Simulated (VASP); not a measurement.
# TlS (Pm-3m) in VASP: a series of runs

The runs below take TlS through relaxation of cell and atoms, with PBEsol+D4.

Program: VASP 6.6.1. These are calculated values, not measurements. Logs are shortened: lines on timing, memory, paths and dates and some standing lists are left out, and cuts for length are marked.

## 1. The cell of the first run

Symmetry: Pm-3m, No. 221, cubic system. The conventional cell has a = 3.596 Å, b = 3.596 Å, c = 3.596 Å, α = 90.00°, β = 90.00°, γ = 90.00°. Tl (site symmetry m-3m) has 8 S at 3.11 Å and 6 Tl at 3.60 Å within 4.1 Å. S (site symmetry m-3m) has 8 Tl at 3.11 Å and 6 S at 3.60 Å within 4.1 Å.

## 2. Relaxation of cell and atoms, PBEsol+D4, target pressure 10 GPa, at which the enthalpy is minimised

Input file INCAR:

```
SYSTEM = TlS
PREC     = Accurate       ! precision mode
ENCUT    = 500            ! plane-wave cutoff, eV
EDIFF    = 1E-7           ! SCF threshold, eV
ISMEAR   = -1             ! smearing method
SIGMA    = 0.1            ! smearing width, eV
LREAL    = .FALSE.        ! projectors in reciprocal space
LASPH    = .TRUE.         ! aspherical terms in the spheres
NELM     = 120            ! most SCF steps
ALGO     = Normal         ! electronic algorithm
ISIF     = 3              ! what is computed and relaxed
LWAVE    = .FALSE.        ! write WAVECAR
LCHARG   = .FALSE.        ! write CHGCAR
GGA      = PS             ! functional
IVDW     = 13             ! dispersion correction
IBRION   = 2              ! ionic algorithm
NSW      = 80             ! ionic steps
EDIFFG   = -0.005         ! ionic threshold
PSTRESS  = 100.0        
GGA_COMPAT= .FALSE.      
NELMIN   = 4
```

Input file KPOINTS:

```
Automatic mesh
0
G
  7 7 7
  0 0 0
```

Input file POSCAR:

```
TlS
1.0
    3.5956350000      0.0000000000      0.0000000000
    0.0000000000      3.5956350000      0.0000000000
    0.0000000000      0.0000000000      3.5956350000
Tl S
1 1
Direct
    0.5000000000      0.5000000000      0.5000000000
    0.0000000000      0.0000000000      0.0000000000
```

Potentials or basis: VASP PAW PBE potentials, release 64 (Tl_d, S).

Launch:

```sh
> cat potpaw_PBE.64/Tl_d/POTCAR potpaw_PBE.64/S/POTCAR > POTCAR
> mpirun -np 1 vasp_std > vasp.out
```

OUTCAR:

```text
SYSTEM = TlS
   PREC = Accurate
   ENCUT = 500
   EDIFF = 1E-7
   ISMEAR = -1
   LREAL = .FALSE.
   LASPH = .TRUE.
   NELM = 120
   ISIF = 3
   GGA = PS
   IVDW = 13
   IBRION = 2
   NSW = 80
   EDIFFG = -0.005
   PSTRESS = 100.0
   NELMIN = 4

 ion  position               nearest neighbor table
   1  0.500  0.500  0.500-   2 3.11   2 3.11   2 3.11   2 3.11   2 3.11   2 3.11   2 3.11   2 3.11

   2  0.000  0.000  0.000-   1 3.11   1 3.11   1 3.11   1 3.11   1 3.11   1 3.11   1 3.11   1 3.11

  LATTYP: Found a simple cubic cell.
 ALAT       =     3.5956350000

  Lattice vectors:

 A1 = (   3.5956350000,   0.0000000000,   0.0000000000)
 A2 = (   0.0000000000,   3.5956350000,   0.0000000000)
 A3 = (   0.0000000000,   0.0000000000,   3.5956350000)

Analysis of symmetry for initial positions (statically):
=====================================================================
 Subroutine PRICEL returns:
 Original cell was already a primitive cell.

 Routine SETGRP: Setting up the symmetry group for a
 simple cubic supercell.

 Subroutine GETGRP returns: Found 48 space group operations
 (whereof 48 operations were pure point group operations)
 out of a pool of 48 trial point group operations.

The static configuration has the point symmetry O_h .

Analysis of symmetry for dynamics (positions and initial velocities):
=====================================================================
 Subroutine PRICEL returns:
 Original cell was already a primitive cell.

 Routine SETGRP: Setting up the symmetry group for a
 simple cubic supercell.

 Subroutine GETGRP returns: Found 48 space group operations
 (whereof 48 operations were pure point group operations)
 out of a pool of 48 trial point group operations.

The dynamic configuration has the point symmetry O_h .

 Subroutine INISYM returns: Found 48 space group operations
 (whereof 48 operations are pure point group operations),
 and found     1 'primitive' translations

----------------------------------------------------------------------------------------

                                     Primitive cell

  volume of cell :      46.4865

  direct lattice vectors                    reciprocal lattice vectors
     3.595635000  0.000000000  0.000000000     0.278114992  0.000000000  0.000000000
     0.000000000  3.595635000  0.000000000     0.000000000  0.278114992  0.000000000
     0.000000000  0.000000000  3.595635000     0.000000000  0.000000000  0.278114992

  length of vectors
     3.595635000  3.595635000  3.595635000     0.278114992  0.278114992  0.278114992

  position of ions in fractional coordinates (direct lattice)
     0.500000000  0.500000000  0.500000000
     0.000000000  0.000000000  0.000000000

  ion indices of the primitive-cell ions
   primitive index   ion index
                 1           1
                 2           2

----------------------------------------------------------------------------------------

 KPOINTS: Automatic mesh

Automatic generation of k-mesh.
 Grid dimensions read from file:
 generate k-points for:    7    7    7

 Generating k-lattice:

  Cartesian coordinates                     Fractional coordinates (reciprocal lattice)
     0.039730713  0.000000000  0.000000000     0.142857143  0.000000000  0.000000000
     0.000000000  0.039730713  0.000000000     0.000000000  0.142857143  0.000000000
     0.000000000  0.000000000  0.039730713     0.000000000  0.000000000  0.142857143

  Length of vectors
     0.039730713  0.039730713  0.039730713

  Shift w.r.t. Gamma in fractional coordinates (k-lattice)
     0.000000000  0.000000000  0.000000000

 Subroutine IBZKPT returns following result:
 ===========================================

 Found     20 irreducible k-points:

 Following reciprocal coordinates:
            Coordinates               Weight
  0.000000  0.000000  0.000000      1.000000
  0.142857  0.000000  0.000000      6.000000
  0.285714  0.000000  0.000000      6.000000
  0.428571  0.000000  0.000000      6.000000
  0.142857  0.142857  0.000000     12.000000
  0.285714  0.142857  0.000000     24.000000
[... 12 lines left out ...]
  0.428571  0.428571  0.285714     24.000000
  0.428571  0.428571  0.428571      8.000000
   k-points           NKPTS =     20   k-points in BZ     NKDIM =     20   number of bands    NBANDS=     13
   number of dos      NEDOS =    301   number of ions     NIONS =      2
   total plane-waves  NPLWV =  21952
   dimension x,y,z NGX =    28 NGY =   28 NGZ =   28
   dimension x,y,z NGXF=    56 NGYF=   56 NGZF=   56
   ions per type =               1   1
   NGX,Y,Z   is equivalent  to a cutoff of  12.95, 12.95, 12.95 a.u.
   NGXF,Y,Z  is equivalent  to a cutoff of  25.89, 25.89, 25.89 a.u.
 SYSTEM =  TlS
   PREC   = accura    normal or accurate (medium, high low for compatibility)
   ISTART =      0    job   : 0-new  1-cont  2-samecut
   ICHARG =      2    charge: 1-file 2-atom 10-const
   ISPIN  =      1    spin polarized calculation?
   LNONCOLLINEAR =      F non collinear calculations
   LSORBIT =      F    spin-orbit coupling
   LASPH  =      T    aspherical Exc in radial PAW
   ENCUT  =  500.0 eV  36.75 Ry    6.06 a.u.   6.56  6.56  6.56*2*pi/ulx,y,z
   NELM   =    120;   NELMIN=  4; NELMDL= -5     # of ELM steps
   EDIFF  = 0.1E-06   stopping-criterion for ELM
   LREAL  =      F    real-space projection
   EDIFFG = -.5E-02   stopping-criterion for IOM
   NSW    =     80    number of steps for IOM
   IBRION =      2    ionic relax: 0-MD 1-quasi-New 2-CG
   NFREE  =      1    steps in history (QN), initial steepest desc. (CG)
   ISIF   =      3    stress and relaxation
   ISYM   =      2    0-nonsym 1-usesym 2-fastsym
   POTIM  = 0.5000    time-step for ionic-motion
   TEBEG  =    0.0;   TEEND  =   0.0 temperature during run
   PSTRESS=  100.0 pullay stress
   NELECT =      19.0000    total number of electrons
   NUPDOWN=      -1.0000    fix difference up-down
   EMIN   =  10.00;   EMAX   =-10.00  energy-range for DOS
   EFERMI =   0.00;   METHOD = LEGACY
   ISMEAR =    -1;   SIGMA  =   0.10  broadening in eV -4-tet -1-fermi 0-gaus
   EFERMI_NEDOS =   21; number of points for ismear=-14 and -15
   IALGO  =     38    algorithm
   IMIX   =      4    mixing-type and parameters
     AMIX     =   0.40;   BMIX     =  1.00
     AMIX_MAG =   1.60;   BMIX_MAG =  1.00
  volume/ion in A,a.u.               =      23.24       156.85
  Fermi-wavevector in a.u.,A,eV,Ry     =   1.214928  2.295880 20.082870  1.476049
  Thomas-Fermi vector in A             =   2.350331
   LORBIT       =      0    0 simple, 1 ext, 2 COOP (PROOUT), +10 PAW based schemes
   GGA     = PS    functional components
   LHFCALC =     F    Hartree Fock is set to
   AEXX    =    0.0000 exact exchange contribution
   IVDW    =    13    specifies the selected vdW correction
   LEPSILON=     F    determine dielectric tensor
   LRPA    =     F    only Hartree local field effects (RPA)
 conjugate gradient relaxation of ions
 non-spin polarized calculation
  energy-cutoff  :      500.00
  volume of cell :       46.49
 maximum number of plane-waves:      1197
 NGX is ok and might be reduce to    28
   NGX = 13   NGY = 13   NGZ = 13

--------------------------------------- Ionic step        1  -------------------------------------------

 number of electron      18.9999995 magnetization

 Free energy of the ion-electron system (eV)
  ---------------------------------------------------
  ext. energy  EPLUGINS =         0.00000000
  ---------------------------------------------------
  free energy    TOTEN  =        -7.03401534 eV

  energy without entropy =       -6.99395472  energy(sigma->0) =       -7.01398503

------------------------ aborting loop because EDIFF is reached ----------------------------------------

  DFT-D4 for vdW energy calculation

  Edisp (eV):   -0.43671

  FORCE on cell =-STRESS in cart. coord.  units (eV):
  Direction    XX          YY          ZZ          XY          YZ          ZX
  --------------------------------------------------------------------------------------
  -------------------------------------------------------------------------------------
  Total      -1.38957    -1.38957    -1.38957     0.00000     0.00000    -0.00000
  in kB     -47.89217   -47.89217   -47.89217     0.00000     0.00000    -0.00000
  external pressure =     -147.89 kB  Pullay stress =      100.00 kB

 VOLUME and BASIS-vectors are now :
 -----------------------------------------------------------------------------
  energy-cutoff  :      500.00
  volume of cell :       46.49
      direct lattice vectors                 reciprocal lattice vectors
     3.595635000  0.000000000  0.000000000     0.278114992  0.000000000  0.000000000
     0.000000000  3.595635000  0.000000000     0.000000000  0.278114992  0.000000000
     0.000000000  0.000000000  3.595635000     0.000000000  0.000000000  0.278114992
[... 176 lines left out ...]
  FREE ENERGIE OF THE ION-ELECTRON SYSTEM (eV)
  ---------------------------------------------------
  free  energy   TOTEN  =        -7.4175516895 eV

  energy  without entropy=       -7.3980393079  energy(sigma->0) =       -7.40779550

  enthalpy is  TOTEN    =        -5.0694952414 eV   P V=        2.3480564481

--------------------------------------- Ionic step        6  -------------------------------------------

 number of electron      19.0000005 magnetization

 Free energy of the ion-electron system (eV)
  ---------------------------------------------------
  ext. energy  EPLUGINS =         0.00000000
  ---------------------------------------------------
  free energy    TOTEN  =        -6.87918182 eV

  energy without entropy =       -6.85979930  energy(sigma->0) =       -6.86949056

 E-fermi :   8.0924     XC(G=0): -11.5358

 val. band max:        8.0840069661   @ k =   0.2857   0.2857   0.2857
 cond. band min:       8.2367540672   @ k =   0.2857   0.0000   0.0000
 fundamental gap:      0.1527471011
 Fermi energy:         8.0923555238

 k-point     1 :       0.0000    0.0000    0.0000
  band No.  band energies     occupation
      1      -6.3480      2.00000
      2      -3.2932      2.00000
      3      -3.2932      2.00000
      4      -2.5518      2.00000
      5      -2.5518      2.00000
      6      -2.5518      2.00000
      7       4.3899      2.00000
      8       6.3539      2.00000
      9       6.3539      2.00000
     10       6.3539      2.00000
     11      14.4466      0.00000
     12      14.4466      0.00000
     13      18.8677      0.00000

 k-point     2 :       0.1429    0.0000    0.0000
  band No.  band energies     occupation
      1      -6.1322      2.00000
      2      -3.2795      2.00000
      3      -3.2074      2.00000
      4      -2.6134      2.00000
      5      -2.6134      2.00000
      6      -2.5459      2.00000
      7       3.1937      2.00000
      8       6.6009      2.00000
      9       6.6009      2.00000
     10       7.1410      1.99985
     11      14.4684      0.00000
[... 314 lines left out ...]
 POSITION                                       TOTAL-FORCE (eV/Angst)
 -----------------------------------------------------------------------------------
      1.67463      1.67463      1.67463         0.000000      0.000000      0.000000
      0.00000      0.00000      0.00000        -0.000000     -0.000000      0.000000
 -----------------------------------------------------------------------------------
    total drift:                                0.000000      0.000000      0.000000

  FREE ENERGIE OF THE ION-ELECTRON SYSTEM (eV)
  ---------------------------------------------------
  free  energy   TOTEN  =        -7.4145023711 eV

  energy  without entropy=       -7.3951198522  energy(sigma->0) =       -7.40481111

  enthalpy is  TOTEN    =        -5.0695185483 eV   P V=        2.3449838227

 reached required accuracy - stopping structural energy minimisation
```

Wall time 21 s (1 thread of Intel Xeon 6975P-C (Granite Rapids), shared host); peak memory 0.17 GiB.

What came out:

- Free energy: -7.4145 eV
- Relaxed volume: 18.79 Å³/atom
- Relaxed cell: a = 3.349 Å, b = 3.349 Å, c = 3.349 Å, α = 90.00°, β = 90.00°, γ = 90.00°
- Space group after relaxing (to 0.05 Å): Pm-3m (No. 221)
- Energy change on relaxing (the enthalpy is what falls): +28.1 meV/atom
- Ionic steps: 6
- Pressure after relaxing: 10.0 GPa
- Dispersion energy per atom: -0.268 eV

The path:
```
step  energy change (eV)  largest force (eV/Å)  pressure (GPa)  volume (Å³)
   1              0.0000                0.0000           -4.79        46.49
   2              0.5029                0.0000           26.84        33.49
   3              0.0506                0.0000            9.73        37.66
   4              0.0608                0.0000           10.21        37.50
   5              0.0532                0.0000            9.86        37.62
   6              0.0562                0.0000           10.00        37.57
```

Final structure:
```
Tl S
1.0
     3.34927    0.00000    0.00000
     0.00000    3.34927    0.00000
     0.00000    0.00000    3.34927
Tl S
1 1
Direct
  0.50000 0.50000 0.50000
  0.00000 0.00000 0.00000
```

Levels at points of the mesh, in eV from the Fermi level:
```tsv
k point	band 5	band 6	band 7	band 8	band 9	band 10	band 11	band 12	band 13
(0.00, 0.00, 0.00)	-10.64	-10.64	-3.70	-1.74	-1.74	-1.74	6.35	6.35	10.78
```

Caveat: the cell is relaxed towards a set pressure, so the enthalpy falls and the energy may rise; the volume moved by over 15 % at a fixed basis, so the end points are rough; the PAW data sets were made with another functional, which shifts forces and pressure a little; spin-orbit coupling is left out, which moves the levels of the heavy elements; pairwise dispersion overbinds metals, which lowers pressure and volume.

## 3. Relaxation of cell and atoms, PBEsol+D4, target pressure 20 GPa, at which the enthalpy is minimised

Input file INCAR:

```
PREC     = Accurate       # precision mode
ENCUT    = 500            # plane-wave cutoff, eV
EDIFF    = 1E-7           # SCF threshold, eV
ISMEAR   = -1             # smearing method
SIGMA    = 0.1            # smearing width, eV
LREAL    = F              # projectors in reciprocal space
LASPH    = T              # aspherical terms in the spheres
NELM     = 120            # most SCF steps
ALGO     = Normal         # electronic algorithm
ISIF     = 3              # what is computed and relaxed
LWAVE    = F              # write WAVECAR
LCHARG   = F              # write CHGCAR
GGA      = PS             # functional
IVDW     = 13             # dispersion correction
IBRION   = 2              # ionic algorithm
NSW      = 80             # ionic steps
EDIFFG   = -0.005         # ionic threshold
PSTRESS  = 200.0        
GGA_COMPAT= F            
NELMIN   = 4
```

Input file KPOINTS:

```
regular mesh
0
Gamma
  7 7 7
```

POSCAR is that of step 2.

Potentials or basis: VASP PAW PBE potentials, release 64 (Tl_d, S).

Launch:

```sh
> cat potpaw_PBE.64/Tl_d/POTCAR potpaw_PBE.64/S/POTCAR > POTCAR
> mpirun -np 1 vasp_std > vasp.out
```

Wall time 27 s (1 thread of Intel Xeon 6975P-C (Granite Rapids), shared host); peak memory 0.17 GiB.

Results (log left out):

```
Free energy                                            : -7.1677 eV
Relaxed volume                                         : 17.44 Å³/atom
Relaxed cell                                           : a = 3.267 Å, b = 3.267 Å, c = 3.267 Å, α = 90.00°, β = 90.00°, γ = 90.00°
Space group after relaxing (to 0.05 Å)                 : Pm-3m (No. 221)
Energy change on relaxing (the enthalpy is what falls) : +151.5 meV/atom
Ionic steps                                            : 7
Pressure after relaxing                                : 20.0 GPa
Dispersion energy per atom                             : -0.287 eV
```

Step by step:
```
step  energy change (eV)  largest force (eV/Å)  pressure (GPa)  volume (Å³)
   1              0.0000                0.0000           -4.79        46.49
   2              3.0658                0.0000           99.58        26.25
   3              0.2298                0.0000           17.25        35.50
   4              0.2812                0.0000           19.16        35.05
   5              0.3066                0.0000           20.07        34.84
   6              0.3022                0.0000           19.93        34.88
   7              0.3030                0.0000           19.96        34.87
```

Final structure:
```yaml
crystal:
  lattice:
    - [3.26701, 0.00000, 0.00000]
    - [0.00000, 3.26701, 0.00000]
    - [0.00000, 0.00000, 3.26701]
  atoms:
    - { symbol: Tl, position: [0.50000, 0.50000, 0.50000] }
    - { symbol: S, position: [0.00000, 0.00000, 0.00000] }
```

Levels at points of the mesh, in eV from the Fermi level:
| k point | band 5 | band 6 | band 7 | band 8 | band 9 | band 10 | band 11 | band 12 | band 13 |
| --- | --- | --- | --- | --- | --- | --- | --- | --- | --- |
| (0.00, 0.00, 0.00) | -10.84 | -10.84 | -3.46 | -2.01 | -2.01 | -2.01 | 6.21 | 6.21 | 11.45 |

Caveat: the cell is relaxed towards a set pressure, so the enthalpy falls and the energy may rise; the volume moved by over 15 % at a fixed basis, so the end points are rough; the PAW data sets were made with another functional, which shifts forces and pressure a little; spin-orbit coupling is left out, which moves the levels of the heavy elements; pairwise dispersion overbinds metals, which lowers pressure and volume.

[end of part 1 of 2]
